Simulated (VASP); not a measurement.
# RbCl: thermal expansion, part 4 of 5

How fast does RbCl expand on heating, by the quasi-harmonic approximation? The start is a cell from a database of measured crystal structures.

VASP 6.6.1; PBEsol; plane waves and PAW (Rb_sv, Cl).

So far. Step 10 (Static energy at fixed volume, volume scale 0.98): Little changed from the start: no atom moved by 0.005 Å and no cell edge by 0.1 %.

The database entry behind the starting cell differs from later determinations by our own check (about 0.5 % short), so it need not match the best structure at ambient conditions.

## (11) Force constants in the supercell, volume scale 0.98

System of this step: RbCl. The cell holds 54 atoms: 27 Rb and 27 Cl. Cell: a = 13.797 Å, b = 13.797 Å, c = 13.797 Å, α = 60.0°, β = 60.0°, γ = 60.0°. It derives from RbCl, repeated 3×3×3.

INCAR

```
SYSTEM = RbCl
PREC = Accurate
ENCUT = 400
EDIFF = 1E-07
NELM = 100
ISMEAR = 0
SIGMA = 0.05
LREAL = .FALSE.
ALGO = Normal
GGA = PS
NBANDS = 264
LWAVE = .FALSE.
LCHARG = .FALSE.
KPAR = 4
IBRION = 6
NSW = 1
NFREE = 2
POTIM = 0.015
ISIF = 0
ADDGRID = .TRUE.
```

POSCAR

```
RbCl
1.0
    0.0000000000      9.7560785508      9.7560785508
    9.7560785508      0.0000000000      9.7560785508
    9.7560785508      9.7560785508      0.0000000000
Rb Cl
27 27
Direct
    0.0000000000      0.0000000000      0.0000000000
    0.0000000000      0.0000000000      0.3333333333
    0.0000000000      0.0000000000      0.6666666667
    0.0000000000      0.3333333333      0.0000000000
    0.0000000000      0.3333333333      0.3333333333
    0.0000000000      0.3333333333      0.6666666667
    0.0000000000      0.6666666667      0.0000000000
    0.0000000000      0.6666666667      0.3333333333
    0.0000000000      0.6666666667      0.6666666667
    0.3333333333      0.0000000000      0.0000000000
    0.3333333333      0.0000000000      0.3333333333
    0.3333333333      0.0000000000      0.6666666667
    0.3333333333      0.3333333333      0.0000000000
    0.3333333333      0.3333333333      0.3333333333
    0.3333333333      0.3333333333      0.6666666667
    0.3333333333      0.6666666667      0.0000000000
    0.3333333333      0.6666666667      0.3333333333
    0.3333333333      0.6666666667      0.6666666667
    0.6666666667      0.0000000000      0.0000000000
    0.6666666667      0.0000000000      0.3333333333
    0.6666666667      0.0000000000      0.6666666667
    0.6666666667      0.3333333333      0.0000000000
    0.6666666667      0.3333333333      0.3333333333
    0.6666666667      0.3333333333      0.6666666667
    0.6666666667      0.6666666667      0.0000000000
    0.6666666667      0.6666666667      0.3333333333
    0.6666666667      0.6666666667      0.6666666667
    0.1666666667      0.1666666667      0.1666666667
    0.1666666667      0.1666666667      0.5000000000
    0.1666666667      0.1666666667      0.8333333333
    0.1666666667      0.5000000000      0.1666666667
    0.1666666667      0.5000000000      0.5000000000
    0.1666666667      0.5000000000      0.8333333333
    0.1666666667      0.8333333333      0.1666666667
    0.1666666667      0.8333333333      0.5000000000
    0.1666666667      0.8333333333      0.8333333333
    0.5000000000      0.1666666667      0.1666666667
    0.5000000000      0.1666666667      0.5000000000
    0.5000000000      0.1666666667      0.8333333333
    0.5000000000      0.5000000000      0.1666666667
    0.5000000000      0.5000000000      0.5000000000
    0.5000000000      0.5000000000      0.8333333333
    0.5000000000      0.8333333333      0.1666666667
    0.5000000000      0.8333333333      0.5000000000
    0.5000000000      0.8333333333      0.8333333333
    0.8333333333      0.1666666667      0.1666666667
    0.8333333333      0.1666666667      0.5000000000
    0.8333333333      0.1666666667      0.8333333333
    0.8333333333      0.5000000000      0.1666666667
    0.8333333333      0.5000000000      0.5000000000
    0.8333333333      0.5000000000      0.8333333333
    0.8333333333      0.8333333333      0.1666666667
    0.8333333333      0.8333333333      0.5000000000
    0.8333333333      0.8333333333      0.8333333333
```

KPOINTS

```
Automatic mesh
0
Gamma
2 2 2
0 0 0
```

PAW data sets: Rb_sv and Cl (PBE family, release 64).

On the command line:

```sh
mpirun -np 12 vasp_std
```

What it wrote:

```text
[... set-up lines as in an earlier step ...]
 entering main loop
       N       E                     dE             d eps       ncg     rms          rms(c)
DAV:   1     0.298218514262E+04    0.29822E+04   -0.16425E+05  1584   0.115E+03
DAV:   2     0.125512207800E+03   -0.28567E+04   -0.27768E+04  2025   0.269E+02
DAV:   3    -0.184210745952E+03   -0.30972E+03   -0.30874E+03  1944   0.886E+01
DAV:   4    -0.193715524654E+03   -0.95048E+01   -0.94874E+01  2088   0.167E+01
[...]
DAV:  16    -0.186136787830E+03   -0.10240E-06   -0.40344E-07  1299   0.101E-03    0.968E-04
DAV:  17    -0.186136787707E+03    0.12273E-06   -0.74334E-08  1224   0.451E-04    0.510E-04
DAV:  18    -0.186136787738E+03   -0.30766E-07   -0.83166E-09  1017   0.219E-04
   1 F= -.18613679E+03 E0= -.18613679E+03  d E =-.288392E-13
[...]
2 F= -.18613657E+03 E0= -.18613657E+03  d E =-.260376E-13
[...]
3 F= -.18613657E+03 E0= -.18613657E+03  d E =-.268849E-13
[...]
4 F= -.18613659E+03 E0= -.18613659E+03  d E =-.272358E-13
[...]
5 F= -.18613659E+03 E0= -.18613659E+03  d E =-.235389E-13
 Finite differences progress:
  Degree of freedom:   2/  2
  Displacement:        2/  2
  Total:               4/  4
```

Elapsed: 21 min, on 12 MPI ranks of Intel Xeon 6975P-C (Granite Rapids), shared host; peak memory 19 GiB; 4.2 h of CPU time.

Parts of OUTCAR (step 11):

```text
 POSITION                                       TOTAL-FORCE (eV/Angst)
 -----------------------------------------------------------------------------------
      0.00000      0.00000      0.00000         0.000121      0.000633      0.000633
      3.25203      3.25203      0.00000        -0.001921     -0.000000      0.000017
      6.50405      6.50405      0.00000         0.000126      0.000631     -0.000631
      3.25203      0.00000      3.25203        -0.001921      0.000017     -0.000000
      6.50405      3.25203      3.25203        -0.008220     -0.000000     -0.000000
      9.75608      6.50405      3.25203         0.000467      0.000792     -0.000000
      6.50405      0.00000      6.50405         0.000126     -0.000631      0.000631
      9.75608      3.25203      6.50405         0.000467     -0.000000      0.000792
     13.00810      6.50405      6.50405        -0.000052     -0.000001     -0.000001
      0.00000      3.25203      3.25203        -0.009028     -0.000000     -0.000000
      3.25203      6.50405      3.25203        -0.001921     -0.000017     -0.000000
      6.50405      9.75608      3.25203         0.000473      0.000795     -0.000000
      3.25203      3.25203      6.50405        -0.001921     -0.000000     -0.000017
      6.50405      6.50405      6.50405         0.000126      0.000631      0.000631
[...]
-----------------------------------------------------------------------------------
    total drift:                                0.001369      0.000000     -0.000004

  FREE ENERGIE OF THE ION-ELECTRON SYSTEM (eV)
  ---------------------------------------------------
  free  energy   TOTEN  =      -186.1365850947 eV

  energy  without entropy=     -186.1365850947  energy(sigma->0) =     -186.13658509

[... 1 part as in an earlier step ...]

[... 2 further parts left out ...]
[key lines of the parts left out:]
E-fermi :  -1.5570
```

## (12) Static energy at fixed volume, volume scale 1.06

System of this step: RbCl. Symmetry: Fm-3m, No. 225, cubic system. The conventional cell has a = 6.676 Å, b = 6.676 Å, c = 6.676 Å, α = 90.00°, β = 90.00°, γ = 90.00°. Nearest to Rb lie 6 Cl at 3.34 Å. Nearest to Cl lie 6 Rb at 3.34 Å. Farther neighbours and most contacts between anions are not listed.

INCAR

```
SYSTEM = RbCl
PREC = Accurate
ENCUT = 400
EDIFF = 1E-08
NELM = 100
ISMEAR = 0
SIGMA = 0.05
LREAL = .FALSE.
ALGO = Normal
GGA = PS
NBANDS = 14
LORBIT = 11
LWAVE = .FALSE.
LCHARG = .FALSE.
KPAR = 12
IBRION = 2
NSW = 30
ISIF = 4
EDIFFG = -0.002
```

POSCAR

```
RbCl
1.0
    0.0000000000      3.3382123806      3.3382123806
    3.3382123806      0.0000000000      3.3382123806
    3.3382123806      3.3382123806      0.0000000000
Rb Cl
1 1
Direct
    0.0000000000      0.0000000000      0.0000000000
    0.5000000000      0.5000000000      0.5000000000
```

KPOINTS

```
Automatic mesh
0
Gamma
9 9 9
0 0 0
```

On the command line:

```sh
mpirun -np 12 vasp_std
```

What it wrote:

```text
[... set-up lines as in an earlier step ...]
 entering main loop
       N       E                     dE             d eps       ncg     rms          rms(c)
DAV:   1     0.748063636247E+02    0.74806E+02   -0.58953E+03   980   0.799E+02
DAV:   2    -0.210721138097E+01   -0.76914E+02   -0.70840E+02  1458   0.162E+02
DAV:   3    -0.708247583343E+01   -0.49753E+01   -0.49482E+01  1274   0.423E+01
DAV:   4    -0.720493446384E+01   -0.12246E+00   -0.12243E+00  1418   0.665E+00
[...]
DAV:  14    -0.688439157022E+01   -0.59270E-07   -0.14542E-07  1022   0.238E-03    0.276E-04
DAV:  15    -0.688439154318E+01    0.27045E-07   -0.92683E-09   952   0.652E-04    0.107E-04
DAV:  16    -0.688439155002E+01   -0.68383E-08   -0.18035E-09   784   0.291E-04
   1 F= -.68843916E+01 E0= -.68843916E+01  d E =-.688439E+01
[...]
reached required accuracy - stopping structural energy minimisation
```

Wall time 3.8 s (12 MPI ranks); peak memory 2.3 GiB; 37 s of CPU time.

From OUTCAR (step 12):

```text
  Total       -0.3901118     -0.3901118     -0.3901118     -0.0000000      0.0000000     -0.0000000
  in kB       -8.4009378     -8.4009378     -8.4009378     -0.0000000      0.0000000     -0.0000000
  external PRESSURE =      -8.4009378 kB  Pullay stress =       0.0000000 kB

 POSITION                                       TOTAL-FORCE (eV/Angst)
 -----------------------------------------------------------------------------------
      0.00000      0.00000      0.00000         0.000000      0.000000      0.000000
      3.33821      3.33821      3.33821        -0.000000     -0.000000     -0.000000
 -----------------------------------------------------------------------------------
    total drift:                                0.000000     -0.000000     -0.000000

  FREE ENERGIE OF THE ION-ELECTRON SYSTEM (eV)
  ---------------------------------------------------
  free  energy   TOTEN  =        -6.8843915500 eV

  energy  without entropy=       -6.8843915500  energy(sigma->0) =       -6.88439155

[... 2 parts as in an earlier step ...]

[... 2 further parts left out ...]
[key lines of the parts left out:]
E-fermi :  -1.7964
```

## (13) Force constants in the supercell, volume scale 1.06

System of this step: RbCl. The cell holds 54 atoms: 27 Rb and 27 Cl. Its edges and angles: a = 14.163 Å, b = 14.163 Å, c = 14.163 Å, α = 60.0°, β = 60.0°, γ = 60.0°. It derives from RbCl, repeated 3×3×3.

INCAR

```
SYSTEM = RbCl
PREC = Accurate
ENCUT = 400
EDIFF = 1E-07
NELM = 100
ISMEAR = 0
SIGMA = 0.05
LREAL = .FALSE.
ALGO = Normal
GGA = PS
NBANDS = 264
LWAVE = .FALSE.
LCHARG = .FALSE.
KPAR = 4
IBRION = 6
NSW = 1
NFREE = 2
POTIM = 0.015
ISIF = 0
ADDGRID = .TRUE.
```

POSCAR

```
RbCl
1.0
    0.0000000000     10.0146371418     10.0146371418
   10.0146371418      0.0000000000     10.0146371418
   10.0146371418     10.0146371418      0.0000000000
Rb Cl
27 27
Direct
    0.0000000000      0.0000000000      0.0000000000
    0.0000000000      0.0000000000      0.3333333333
    0.0000000000      0.0000000000      0.6666666667
    0.0000000000      0.3333333333      0.0000000000
    0.0000000000      0.3333333333      0.3333333333
    0.0000000000      0.3333333333      0.6666666667
    0.0000000000      0.6666666667      0.0000000000
    0.0000000000      0.6666666667      0.3333333333
    0.0000000000      0.6666666667      0.6666666667
    0.3333333333      0.0000000000      0.0000000000
    0.3333333333      0.0000000000      0.3333333333
    0.3333333333      0.0000000000      0.6666666667
    0.3333333333      0.3333333333      0.0000000000
    0.3333333333      0.3333333333      0.3333333333
    0.3333333333      0.3333333333      0.6666666667
    0.3333333333      0.6666666667      0.0000000000
    0.3333333333      0.6666666667      0.3333333333
    0.3333333333      0.6666666667      0.6666666667
    0.6666666667      0.0000000000      0.0000000000
    0.6666666667      0.0000000000      0.3333333333
    0.6666666667      0.0000000000      0.6666666667
    0.6666666667      0.3333333333      0.0000000000
    0.6666666667      0.3333333333      0.3333333333
    0.6666666667      0.3333333333      0.6666666667
    0.6666666667      0.6666666667      0.0000000000
    0.6666666667      0.6666666667      0.3333333333
    0.6666666667      0.6666666667      0.6666666667
    0.1666666667      0.1666666667      0.1666666667
    0.1666666667      0.1666666667      0.5000000000
    0.1666666667      0.1666666667      0.8333333333
    0.1666666667      0.5000000000      0.1666666667
    0.1666666667      0.5000000000      0.5000000000
    0.1666666667      0.5000000000      0.8333333333
    0.1666666667      0.8333333333      0.1666666667
    0.1666666667      0.8333333333      0.5000000000
    0.1666666667      0.8333333333      0.8333333333
    0.5000000000      0.1666666667      0.1666666667
    0.5000000000      0.1666666667      0.5000000000
    0.5000000000      0.1666666667      0.8333333333
    0.5000000000      0.5000000000      0.1666666667
    0.5000000000      0.5000000000      0.5000000000
    0.5000000000      0.5000000000      0.8333333333
    0.5000000000      0.8333333333      0.1666666667
    0.5000000000      0.8333333333      0.5000000000
    0.5000000000      0.8333333333      0.8333333333
    0.8333333333      0.1666666667      0.1666666667
    0.8333333333      0.1666666667      0.5000000000
    0.8333333333      0.1666666667      0.8333333333
    0.8333333333      0.5000000000      0.1666666667
    0.8333333333      0.5000000000      0.5000000000
    0.8333333333      0.5000000000      0.8333333333
    0.8333333333      0.8333333333      0.1666666667
    0.8333333333      0.8333333333      0.5000000000
    0.8333333333      0.8333333333      0.8333333333
```

KPOINTS

```
Automatic mesh
0
Gamma
2 2 2
0 0 0
```

On the command line:

```sh
mpirun -np 12 vasp_std
```

What it wrote:

```text
[... set-up lines as in an earlier step ...]
 entering main loop
       N       E                     dE             d eps       ncg     rms          rms(c)
DAV:   1     0.303217221638E+04    0.30322E+04   -0.16235E+05  1584   0.114E+03
DAV:   2     0.146462789244E+03   -0.28857E+04   -0.28069E+04  2061   0.268E+02
DAV:   3    -0.184317400977E+03   -0.33078E+03   -0.32974E+03  1926   0.900E+01
DAV:   4    -0.194009222880E+03   -0.96918E+01   -0.96747E+01  2025   0.172E+01
[...]
DAV:  14    -0.185882282350E+03   -0.10369E-05   -0.10304E-05  1938   0.499E-03    0.422E-03
DAV:  15    -0.185882282009E+03    0.34086E-06   -0.61953E-07  1755   0.108E-03    0.214E-03
DAV:  16    -0.185882281910E+03    0.99102E-07   -0.55382E-07  1569   0.116E-03
   1 F= -.18588228E+03 E0= -.18588228E+03  d E =-.788349E-18
[...]
2 F= -.18588212E+03 E0= -.18588212E+03  d E =-.725517E-18
[...]
3 F= -.18588212E+03 E0= -.18588212E+03  d E =-.650977E-18
[...]
4 F= -.18588213E+03 E0= -.18588213E+03  d E =-.727011E-18
[...]
5 F= -.18588213E+03 E0= -.18588213E+03  d E =-.768043E-18
 Finite differences progress:
  Degree of freedom:   2/  2
  Displacement:        2/  2
  Total:               4/  4
```

The job ended after 23 min (12 MPI ranks; peak memory 23 GiB; 4.6 h of CPU time).

From OUTCAR (step 13):

```text
 POSITION                                       TOTAL-FORCE (eV/Angst)
 -----------------------------------------------------------------------------------
      0.00000      0.00000      0.00000         0.000129      0.000535      0.000535
      3.33821      3.33821      0.00000        -0.002005      0.000000      0.000012
      6.67642      6.67642      0.00000         0.000132      0.000533     -0.000533
      3.33821      0.00000      3.33821        -0.002005      0.000012     -0.000000
      6.67642      3.33821      3.33821        -0.004685      0.000000     -0.000000
     10.01464      6.67642      3.33821         0.000412      0.000641     -0.000000
      6.67642      0.00000      6.67642         0.000132     -0.000533      0.000533
     10.01464      3.33821      6.67642         0.000412      0.000000      0.000641
     13.35285      6.67642      6.67642        -0.000015     -0.000001     -0.000001
      0.00000      3.33821      3.33821        -0.005254      0.000000     -0.000000
      3.33821      6.67642      3.33821        -0.002005     -0.000012      0.000000
      6.67642     10.01464      3.33821         0.000417      0.000646     -0.000000
      3.33821      3.33821      6.67642        -0.002005      0.000000     -0.000012
      6.67642      6.67642      6.67642         0.000132      0.000533      0.000533
[...]
-----------------------------------------------------------------------------------
    total drift:                               -0.000106      0.000001     -0.000004

  FREE ENERGIE OF THE ION-ELECTRON SYSTEM (eV)
  ---------------------------------------------------
  free  energy   TOTEN  =      -185.8821321370 eV

  energy  without entropy=     -185.8821321370  energy(sigma->0) =     -185.88213214

[... 1 part as in an earlier step ...]

[... 2 further parts left out ...]
[key lines of the parts left out:]
E-fermi :  -1.7978
```

Vibrational free energy against temperature:

```csv
temperature (K),vibrational free energy (meV/atom)
0,15.0
40,14.0
80,8.18
120,-1.96
160,-15.3
200,-31.1
240,-48.9
280,-68.5
320,-89.4
360,-112
400,-135
440,-160
480,-185
520,-211
```

## (14) Static energy at fixed volume, volume scale 1.08

System of this step: RbCl. It takes space group Fm-3m (No. 225, cubic). The conventional cell has a = 6.718 Å, b = 6.718 Å, c = 6.718 Å, α = 90.00°, β = 90.00°, γ = 90.00°. Nearest to Rb lie 6 Cl at 3.36 Å. Cl has 6 Rb at 3.36 Å nearest. Farther neighbours and most contacts between anions are not listed.

INCAR

```
SYSTEM = RbCl
PREC = Accurate
ENCUT = 400
EDIFF = 1E-08
NELM = 100
ISMEAR = 0
SIGMA = 0.05
LREAL = .FALSE.
ALGO = Normal
GGA = PS
NBANDS = 14
LORBIT = 11
LWAVE = .FALSE.
LCHARG = .FALSE.
KPAR = 12
IBRION = 2
NSW = 30
ISIF = 4
EDIFFG = -0.002
```

POSCAR

```
RbCl
1.0
    0.0000000000      3.3590767497      3.3590767497
    3.3590767497      0.0000000000      3.3590767497
    3.3590767497      3.3590767497      0.0000000000
Rb Cl
1 1
Direct
    0.0000000000      0.0000000000      0.0000000000
    0.5000000000      0.5000000000      0.5000000000
```

KPOINTS

```
Automatic mesh
0
Gamma
9 9 9
0 0 0
```

On the command line:

```sh
mpirun -np 12 vasp_std
```

What it wrote:

```text
[... set-up lines as in an earlier step ...]
 entering main loop
       N       E                     dE             d eps       ncg     rms          rms(c)
DAV:   1     0.769382796638E+02    0.76938E+02   -0.58373E+03   980   0.799E+02
DAV:   2    -0.177907472225E+01   -0.78717E+02   -0.70665E+02  1454   0.164E+02
DAV:   3    -0.707893516162E+01   -0.52999E+01   -0.52723E+01  1276   0.440E+01
DAV:   4    -0.720212527272E+01   -0.12319E+00   -0.12316E+00  1386   0.689E+00
[...]
DAV:  14    -0.687632263865E+01   -0.75549E-07   -0.15888E-07  1040   0.243E-03    0.271E-04
DAV:  15    -0.687632261127E+01    0.27381E-07   -0.88296E-09   970   0.604E-04    0.119E-04
DAV:  16    -0.687632261874E+01   -0.74785E-08   -0.20877E-09   838   0.304E-04
   1 F= -.68763226E+01 E0= -.68763226E+01  d E =-.687632E+01
[...]
reached required accuracy - stopping structural energy minimisation
```

Elapsed: 3.2 s, on 12 MPI ranks; peak memory 2.4 GiB.

From OUTCAR (step 14):

```text
  Total       -0.4991281     -0.4991281     -0.4991281      0.0000000     -0.0000000      0.0000000
  in kB      -10.5495235    -10.5495235    -10.5495235      0.0000000     -0.0000000      0.0000000
  external PRESSURE =     -10.5495235 kB  Pullay stress =       0.0000000 kB

 POSITION                                       TOTAL-FORCE (eV/Angst)
 -----------------------------------------------------------------------------------
      0.00000      0.00000      0.00000        -0.000000     -0.000000      0.000000
      3.35908      3.35908      3.35908         0.000000      0.000000     -0.000000
 -----------------------------------------------------------------------------------
    total drift:                                0.000000     -0.000000     -0.000000

  FREE ENERGIE OF THE ION-ELECTRON SYSTEM (eV)
  ---------------------------------------------------
  free  energy   TOTEN  =        -6.8763226187 eV

  energy  without entropy=       -6.8763226187  energy(sigma->0) =       -6.87632262

[... 2 parts as in an earlier step ...]

[... 2 further parts left out ...]
[key lines of the parts left out:]
E-fermi :  -1.9256
```

## (15) The series together

Times are for 12 MPI ranks of Intel Xeon 6975P-C (Granite Rapids), shared host. The series side by side:

```csv
no.,volume scale,energy at zero smearing (eV),pressure (GPa),time,memory (GiB)
1,0.98,-6.894,0.3410,3.6 s,2.1
2,1,-6.896,-0.01053,4 s,2.1
3,1.02,-6.894,-0.3217,3.4 s,2.1
4,1.04,-6.890,-0.5971,3.4 s,2.3
5,1.06,-6.884,-0.8401,3.8 s,2.3
6,1.08,-6.876,-1.055,3.2 s,2.4
```

(Part 4 of 5 ends here.)

[Lines on the potential files, build, host, timing and source positions are cut from VASP's logs without a mark.]

[Logs are printed without paths, hosts, clocks, repeated set-up lines and the standing remarks that a program may print on its own settings, such as how far it seeks lower states.]

[Hosts, paths, dates, database ids (printed as entryN), source tags and the programs' standing remarks are cut or masked in the printed files.]

[In band tables of VASP the shares of atoms and orbitals are scaled to a sum of 1 inside the atoms' spheres.]
